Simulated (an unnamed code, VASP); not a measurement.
# Mn3Si in two plane-wave programs

Aim: how closely do two programs agree when they are given the same cell, functional and k mesh? The cell is taken from a series of VASP runs on this material, whose earlier steps may have relaxed, scaled or displaced it; both programs get it as it stands.

Calculated with the unnamed code; plane waves, with VASP 6.6.1 beside it; single point at PBE.

## (1) The starting structure

It takes space group Fm-3m (No. 225, cubic). Conventional cell: a = 5.722 Å, b = 5.722 Å, c = 5.722 Å, α = 90.00°, β = 90.00°, γ = 90.00°. Mn has 8 Mn at 2.48 Å and 6 Si at 2.86 Å nearest. Nearest to Mn lie 4 Si at 2.48 Å and 4 Mn at 2.48 Å. Nearest to Si lie 14 Mn at 2.48 to 2.86 Å. Farther neighbours are not listed.

## (2) the unnamed code: single point, PBE

The unnamed code runs on its default PAW (the set named soft_2) files.

A single point gives forces, pressure and levels at one fixed geometry, so differences don't come from the geometry; what else differs is listed under the comparison.

input.yaml

```yaml
crystal:
  lattice:
    - [0.0, 2.861, 2.861]
    - [2.861, 0.0, 2.861]
    - [5.722, 5.722, 0.0]
  atoms:
    - { symbol: Mn, position: [0.5, 0.5, 0.25], spin: 3.5 }
    - { symbol: Mn, position: [0.5, 0.5, 0.75], spin: -3.5 }
    - { symbol: Mn, position: [0.25, 0.25, 0.125], spin: 3.5 }
    - { symbol: Mn, position: [0.25, 0.25, 0.625], spin: -3.5 }
    - { symbol: Mn, position: [0.75, 0.75, 0.375], spin: -3.5 }
    - { symbol: Mn, position: [0.75, 0.75, 0.875], spin: 3.5 }
    - { symbol: Si, position: [0.0, 0.0, 0.0] }
    - { symbol: Si, position: [0.0, 0.0, 0.5] }
hamiltonian:
  xc: pbe
  pseudopotentials: { kind: paw }
magnetization:
  spin_polarized: true
kpoints:
  mp_grid: { grid: [10, 10, 5] }
scf:
  occupations: { method: fermi_dirac, width: 0.1 }
  n_extra_bands: 18
output:
  forces: true
  stress: true
  eigenvalues: true
```

The run is started by

```sh
$ dft run input.yaml --threads 4 --pin off --max-ram 9216MiB --backend cpu --events-out ev --progress --plain --runs-dir out
```

Numbers of over 12 decimals in the logs are rounded to 6 here.

The program printed:

```text
scf.n_extra_bands = 18 over 49 filled bands (N_el = 98.0): the run solves 67 bands
Engine: dft, aarch64-unknown-linux-gnu
Pseudopotentials: kind: paw
Pseudopotential: Mn, paw, valence charge 15, recommended cutoff 420 eV (normal), Mn.paw
Pseudopotential: Si, paw, valence charge 4, recommended cutoff 420 eV (normal), Si.paw
Functional definition: PBE
  parameter kappa = 0.804
  parameter beta = 0.066725
  exchange = pbe_x(kappa = kappa, mu = beta*pi^2/3)
  correlation = pbe_c(beta = beta)
Crystal: 8 atoms, lattice volume = 93.673 Å³
Basis set: ecut = 420 eV, 1853 PW (Γ), exchange–correlation on 60×60×120 points (8 copies of the dense FFT grid, shifted against one another)
Bands: 67, of which v1, the nominal top of the filled ones, is band 49 counted from 1 (48 counted from 0)
Symmetry: 6 space group operations
Space group: R3m (ITA 160), of the structure as read, at distance tolerance 4.5e-5 Å
Magnetic group: BNS 160.68 (UNI 1298), of the structure as read, at distance tolerance 4.5e-5 Å
k-points: 58 of 500 (time reversal used)
Non-local potential: Mn, projectors of the file, l = 0: 3, l = 1: 2, l = 2: 3, l = 3: 1
Non-local potential: Si, projectors of the file, l = 0: 2, l = 1: 2, l = 2: 2
PAW form: soft (Blöchl's): semilocal exchange-correlation on the pseudo side does not see the compensation charge
PAW one-centre angular grid: Mn, 590 points (default); XC on 64 Gauss nodes
PAW one-centre angular grid: Si, 110 points (default); XC on 64 Gauss nodes
Initial density: superposition of atomic densities (chi_scale 0.1, normalization cell)
Starting moments: Σ|m| = 21 μB on 6 of 8 sites
Starting magnetic order: antiferromagnet; a translation exchanges its spin sublattices: spin-degenerate at every k-point
Initial wavefunctions: pseudopotential atomic-orbital guess
Functional: x = pbe(κ = 0.804, μ = 0.219515), c = pbe(β = 0.066725)
SCF iter   1: F=—  HF=-24671.305254 eV  |F-HF|=—  |Δ(HF+E_count)|=         —  Δρ=2.03e-1 (↑2.03e-1 ↓2.03e-1)  dr2=9.05e0  dr2_m=3.26e1  M=0.000 μB ∫|m|=8.032 μB  β_m=0.30  ethr=3.10e-3  ⟨swp⟩=5.1  Hψ=13125  notcnv=0  defer=31
Mixer restart at iter 1: flushing history
preconditioner: auto → Kerker (q_TF=auto, 2.749 Å⁻¹)  [metal: Δε(μ)=0.002 eV  Ē_g=6.159 eV  σ=0.100 eV  W_gap=0.00  n_scr=28 (ndim 8)  ℏωp=27.1 eV  f_vac=0.000  D(μ)=7.55/eV (n_scr^D=98)]
spin=Collinear: Kerker preconditioning applied to the charge; magnetization (m = ρ↑ − ρ↓) channel mixes plain (no charge-response kernel on spin).
SCF iter   2: F=—  HF=-24663.781638 eV  |F-HF|=—  |Δ(HF+E_count)|=    7.52e0  Δρ=1.16e-1 (↑1.16e-1 ↓1.16e-1)  dr2=8.62e-1  dr2_m=1.12e1  M=0.000 μB ∫|m|=9.384 μB  β_m=0.48  ethr=3.10e-3  ⟨swp⟩=3.1  Hψ=7196  notcnv=0  defer=114
SCF iter   3: F=—  HF=-24666.353043 eV  |F-HF|=—  |Δ(HF+E_count)|=    2.57e0  Δρ=5.30e-2 (↑5.30e-2 ↓5.30e-2)  dr2=2.44e-1  dr2_m=2.37e0  M=0.000 μB ∫|m|=8.672 μB  β_m=0.69  ethr=8.80e-4  ⟨swp⟩=3.1  Hψ=6791  notcnv=0  defer=114
SCF iter   4: F=—  HF=-24667.125314 eV  |F-HF|=—  |Δ(HF+E_count)|=   7.72e-1  Δρ=1.58e-2 (↑1.58e-2 ↓1.58e-2)  dr2=2.20e-1  dr2_m=1.72e-1  M=0.000 μB ∫|m|=7.136 μB  β_m=0.85  ethr=2.49e-4  ⟨swp⟩=3.0  Hψ=7136  notcnv=0  defer=141
SCF iter   5: F=—  HF=-24667.025790 eV  |F-HF|=—  |Δ(HF+E_count)|=   9.95e-2  Δρ=1.64e-2 (↑1.64e-2 ↓1.64e-2)  dr2=4.50e-1  dr2_m=9.89e-2  M=0.000 μB ∫|m|=6.507 μB  β_m=0.76  ethr=2.25e-4  ⟨swp⟩=3.0  Hψ=8015  notcnv=0  defer=141
SCF iter   6: F=—  HF=-24667.087732 eV  |F-HF|=—  |Δ(HF+E_count)|=   6.19e-2  Δρ=9.95e-3 (↑9.95e-3 ↓9.95e-3)  dr2=1.24e-1  dr2_m=5.08e-2  M=0.000 μB ∫|m|=6.465 μB  β_m=0.88  ethr=2.25e-4  ⟨swp⟩=2.4  Hψ=6721  notcnv=0  defer=136
SCF iter   7: F=—  HF=-24667.151269 eV  |F-HF|=—  |Δ(HF+E_count)|=   6.35e-2  Δρ=9.21e-3 (↑9.21e-3 ↓9.21e-3)  dr2=1.95e-2  dr2_m=6.65e-2  M=0.000 μB ∫|m|=6.737 μB  β_m=0.43  ethr=1.27e-4  ⟨swp⟩=2.0  Hψ=7117  notcnv=0  defer=136
SCF iter   8: F=—  HF=-24667.146485 eV  |F-HF|=—  |Δ(HF+E_count)|=   4.78e-3  Δρ=4.00e-3 (↑4.00e-3 ↓4.00e-3)  dr2=7.45e-3  dr2_m=1.09e-2  M=0.000 μB ∫|m|=6.893 μB  β_m=0.68  ethr=1.99e-5  ⟨swp⟩=2.0  Hψ=7630  notcnv=0  defer=136
SCF iter   9: F=—  HF=-24667.156057 eV  |F-HF|=—  |Δ(HF+E_count)|=   9.57e-3  Δρ=6.74e-3 (↑6.74e-3 ↓6.74e-3)  dr2=7.76e-3  dr2_m=3.59e-2  M=0.000 μB ∫|m|=7.261 μB  β_m=0.65  ethr=7.60e-6  ⟨swp⟩=2.2  Hψ=7679  notcnv=0  defer=136  recentre
SCF iter  10: F=—  HF=-24667.151715 eV  |F-HF|=—  |Δ(HF+E_count)|=   4.34e-3  Δρ=2.23e-3 (↑2.23e-3 ↓2.23e-3)  dr2=1.95e-3  dr2_m=3.59e-3  M=0.000 μB ∫|m|=6.979 μB  β_m=0.73  ethr=7.60e-6  ⟨swp⟩=2.0  Hψ=7418  notcnv=0  defer=136
SCF iter  11: F=—  HF=-24667.152800 eV  |F-HF|=—  |Δ(HF+E_count)|=   1.08e-3  Δρ=4.79e-4 (↑4.79e-4 ↓4.79e-4)  dr2=1.15e-4  dr2_m=1.56e-4  M=0.000 μB ∫|m|=7.048 μB  β_m=0.83  ethr=1.98e-6  ⟨swp⟩=2.0  Hψ=5905  notcnv=0  defer=136
SCF iter  12: F=—  HF=-24667.152895 eV  |F-HF|=—  |Δ(HF+E_count)|=   9.55e-5  Δρ=2.06e-4 (↑2.06e-4 ↓2.06e-4)  dr2=9.35e-6  dr2_m=3.44e-5  M=0.000 μB ∫|m|=7.061 μB  β_m=0.92  ethr=1.17e-7  ⟨swp⟩=2.0  Hψ=5907  notcnv=0  defer=136
SCF iter  13: F=—  HF=-24667.152899 eV  |F-HF|=—  |Δ(HF+E_count)|=   3.98e-6  Δρ=1.02e-4 (↑1.02e-4 ↓1.02e-4)  dr2=2.07e-5  dr2_m=2.74e-6  M=0.000 μB ∫|m|=7.077 μB  β_m=0.93  ethr=9.54e-9  ⟨swp⟩=2.0  Hψ=6917  notcnv=0  defer=136
SCF iter  14: F=—  HF=-24667.152894 eV  |F-HF|=—  |Δ(HF+E_count)|=   5.40e-6  Δρ=5.69e-5 (↑5.69e-5 ↓5.69e-5)  dr2=9.65e-6  dr2_m=1.27e-7  M=0.000 μB ∫|m|=7.075 μB  β_m=0.96  ethr=9.54e-9  ⟨swp⟩=2.1  Hψ=6689  notcnv=0  defer=136
SCF iter  15: F=—  HF=-24667.152895 eV  |F-HF|=—  |Δ(HF+E_count)|=   8.78e-7  Δρ=3.06e-5 (↑3.06e-5 ↓3.06e-5)  dr2=1.17e-6  dr2_m=5.58e-7  M=0.000 μB ∫|m|=7.075 μB  β_m=0.98  ethr=9.54e-9  ⟨swp⟩=2.0  Hψ=4873  notcnv=0  defer=136
SCF iter  16: F=—  HF=-24667.152895 eV  |F-HF|=—  |Δ(HF+E_count)|=   2.60e-8  Δρ=1.07e-5 (↑1.07e-5 ↓1.07e-5)  dr2=2.13e-7  dr2_m=2.66e-8  M=0.000 μB ∫|m|=7.077 μB  β_m=0.89  ethr=1.19e-9  ⟨swp⟩=2.0  Hψ=5153  notcnv=0  defer=136
SCF iter  17: F=—  HF=-24667.152895 eV  |F-HF|=—  |Δ(HF+E_count)|=   2.01e-8  Δρ=3.19e-6 (↑3.19e-6 ↓3.19e-6)  dr2=4.95e-9  dr2_m=6.87e-9  M=0.000 μB ∫|m|=7.077 μB  β_m=0.95  ethr=2.17e-10  ⟨swp⟩=2.9  Hψ=7886  notcnv=0  defer=136
SCF iter  18: F=—  HF=-24667.152895 eV  |F-HF|=—  |Δ(HF+E_count)|=   6.62e-9  Δρ=2.03e-6 (↑2.03e-6 ↓2.03e-6)  dr2=8.79e-9  dr2_m=1.50e-9  M=0.000 μB ∫|m|=7.077 μB  β_m=0.97  ethr=5.05e-12  ⟨swp⟩=2.0  Hψ=5947  notcnv=0  defer=136
SCF iter  19: F=-24667.152895 eV  HF=-24667.152895 eV  |F-HF|=2.83e-8  |Δ(HF+E_count)|=   3.20e-9  Δρ=2.88e-6 (↑2.88e-6 ↓2.88e-6)  dr2=2.99e-8  dr2_m=4.20e-11  M=0.000 μB ∫|m|=7.077 μB  ethr=5.05e-12  ⟨swp⟩=7.0  Hψ=14349  notcnv=0
SCF 1 converged in 19 iterations: F = -24667.152895 eV  dr2 = 2.99e-8
  greatest PAW one-centre occupation: 1.000 electrons in one spin orbital (limit 2), on the Mn atom at site 1 (counted from 0), in its partial waves of l = 1
SCF converged after 19 iterations
Magnetization: 0.0000 μB (49.0000 up, 49.0000 down)
Absolute magnetization: 7.0785 μB (∫|ρ↑−ρ↓|, with the PAW one-centre terms)
Spin contamination: 2.5950 ħ² per cell (⟨S²⟩ above its minimum at these occupations)
Per-site moments (μB) at R_I (Å): [(2.277796, 1.022051), (-2.277796, 1.022051), (-0.524816, 1.022051), (0.524816, 1.022051), (-0.524815, 1.022051), (0.524815, 1.022051), (2.6796204300622766e-8, 1.022051), (-2.679620430153179e-8, 1.022051)]
Free energy (F): -24667.152895 eV
Harris-Foulkes:  -24667.152895 eV  (|F-HF|=2.83e-8)
Internal energy: -24666.910029 eV  (E = F + TS)
E sigma→0 (E₀):  -24667.031462 eV
Entropy (-TS):   -0.242866 eV (-30.358 meV/atom)
Fermi energy:    17.124763 eV
--- Per-component energies (eV) ---
  E_band       = -1126.678267
  E_kinetic    = 1933.006531
  E_local      = -11476.190449  (includes V_loc(G=0)·N_el)
  E_nonlocal   = 1483.889992
  E_hartree    = 4849.793469
  E_xc         = -802.986631
  E_vxc        = -981.045489  (∫ρ·V_xc dr)
  E_paw        = -8817.888036  (= ΣΔE_a)
  E_vpaw       = -1785.915192  (= ΣTr[D̂ρ^β])
  E_aug_tail   = -0.000042  (compensation charges beyond the density's cutoff)
  E_ewald      = -11836.534865
  E_smearing   = -0.242866  (= −TS)
  E_closure    = 0.000000  (closes the sum)
  Σ components = -24667.152895   (vs F -24667.152895, Δ=0.00e0)
--- Forces (eV/Å), atoms counted from 1 ---
  atom   1  Mn    -0.00000021    -0.00000021     0.00000021
  atom   2  Mn    -0.00000021    -0.00000021     0.00000021
  atom   3  Mn     0.05524873     0.05524873    -0.05524873
  atom   4  Mn     0.05524873     0.05524873    -0.05524873
  atom   5  Mn    -0.05524868    -0.05524868     0.05524868
  atom   6  Mn    -0.05524868    -0.05524868     0.05524868
  atom   7  Si     0.00000017     0.00000017    -0.00000017
  atom   8  Si     0.00000017     0.00000017    -0.00000017
  max |Σ_I F_I| component: 7.29e-9 eV/Å
--- Stress (GPa, compression-positive) ---
      -10.874244      -0.047930       0.047930
       -0.047930     -10.874244       0.047930
        0.047930       0.047930     -10.874244
  P = ⅓ Tr σ = -10.8742 GPa (-108.742 kbar)
--- Band table (eV; the first three rows and the last of 116) ---
  k-point 0 ↑: bands = [... 45 lower, 16.9884, 16.9884, 17.4937, 17.5923, 17.5923, 17.9608, 17.9608, 18.2484, ... 14 higher]
  k-point 1 ↑: bands = [... 45 lower, 17.0030, 17.0030, 17.3560, 17.4789, 17.4789, 17.9706, 17.9706, 18.3151, ... 14 higher]
  k-point 2 ↑: bands = [... 45 lower, 17.0040, 17.0040, 17.1120, 17.2451, 17.2451, 18.0220, 18.0220, 18.3776, ... 14 higher]
  k-point 57 ↓: bands = [... 45 lower, 16.2186, 16.4207, 16.5455, 16.7487, 16.9522, 17.6973, 17.8840, 18.1747, ... 14 higher]
```

Elapsed: 36 s, on 4 threads of Arm Neoverse V1, shared host; peak memory 0.77 GiB; 2.2 min of CPU time.

The run ends at a pressure of -10.87 GPa, with forces up to 0.096 eV/Å.

(Continued in part 2 of 2.)

[Lines on the potential files, build, host, timing and source positions are cut from VASP's logs without a mark.]

[Logs are printed without paths, hosts, clocks, repeated set-up lines and the standing remarks that a program may print on its own settings, such as how far it seeks lower states.]

[Hosts, paths, dates, database ids (printed as entryN), source tags and the programs' standing remarks are cut or masked in the printed files.]
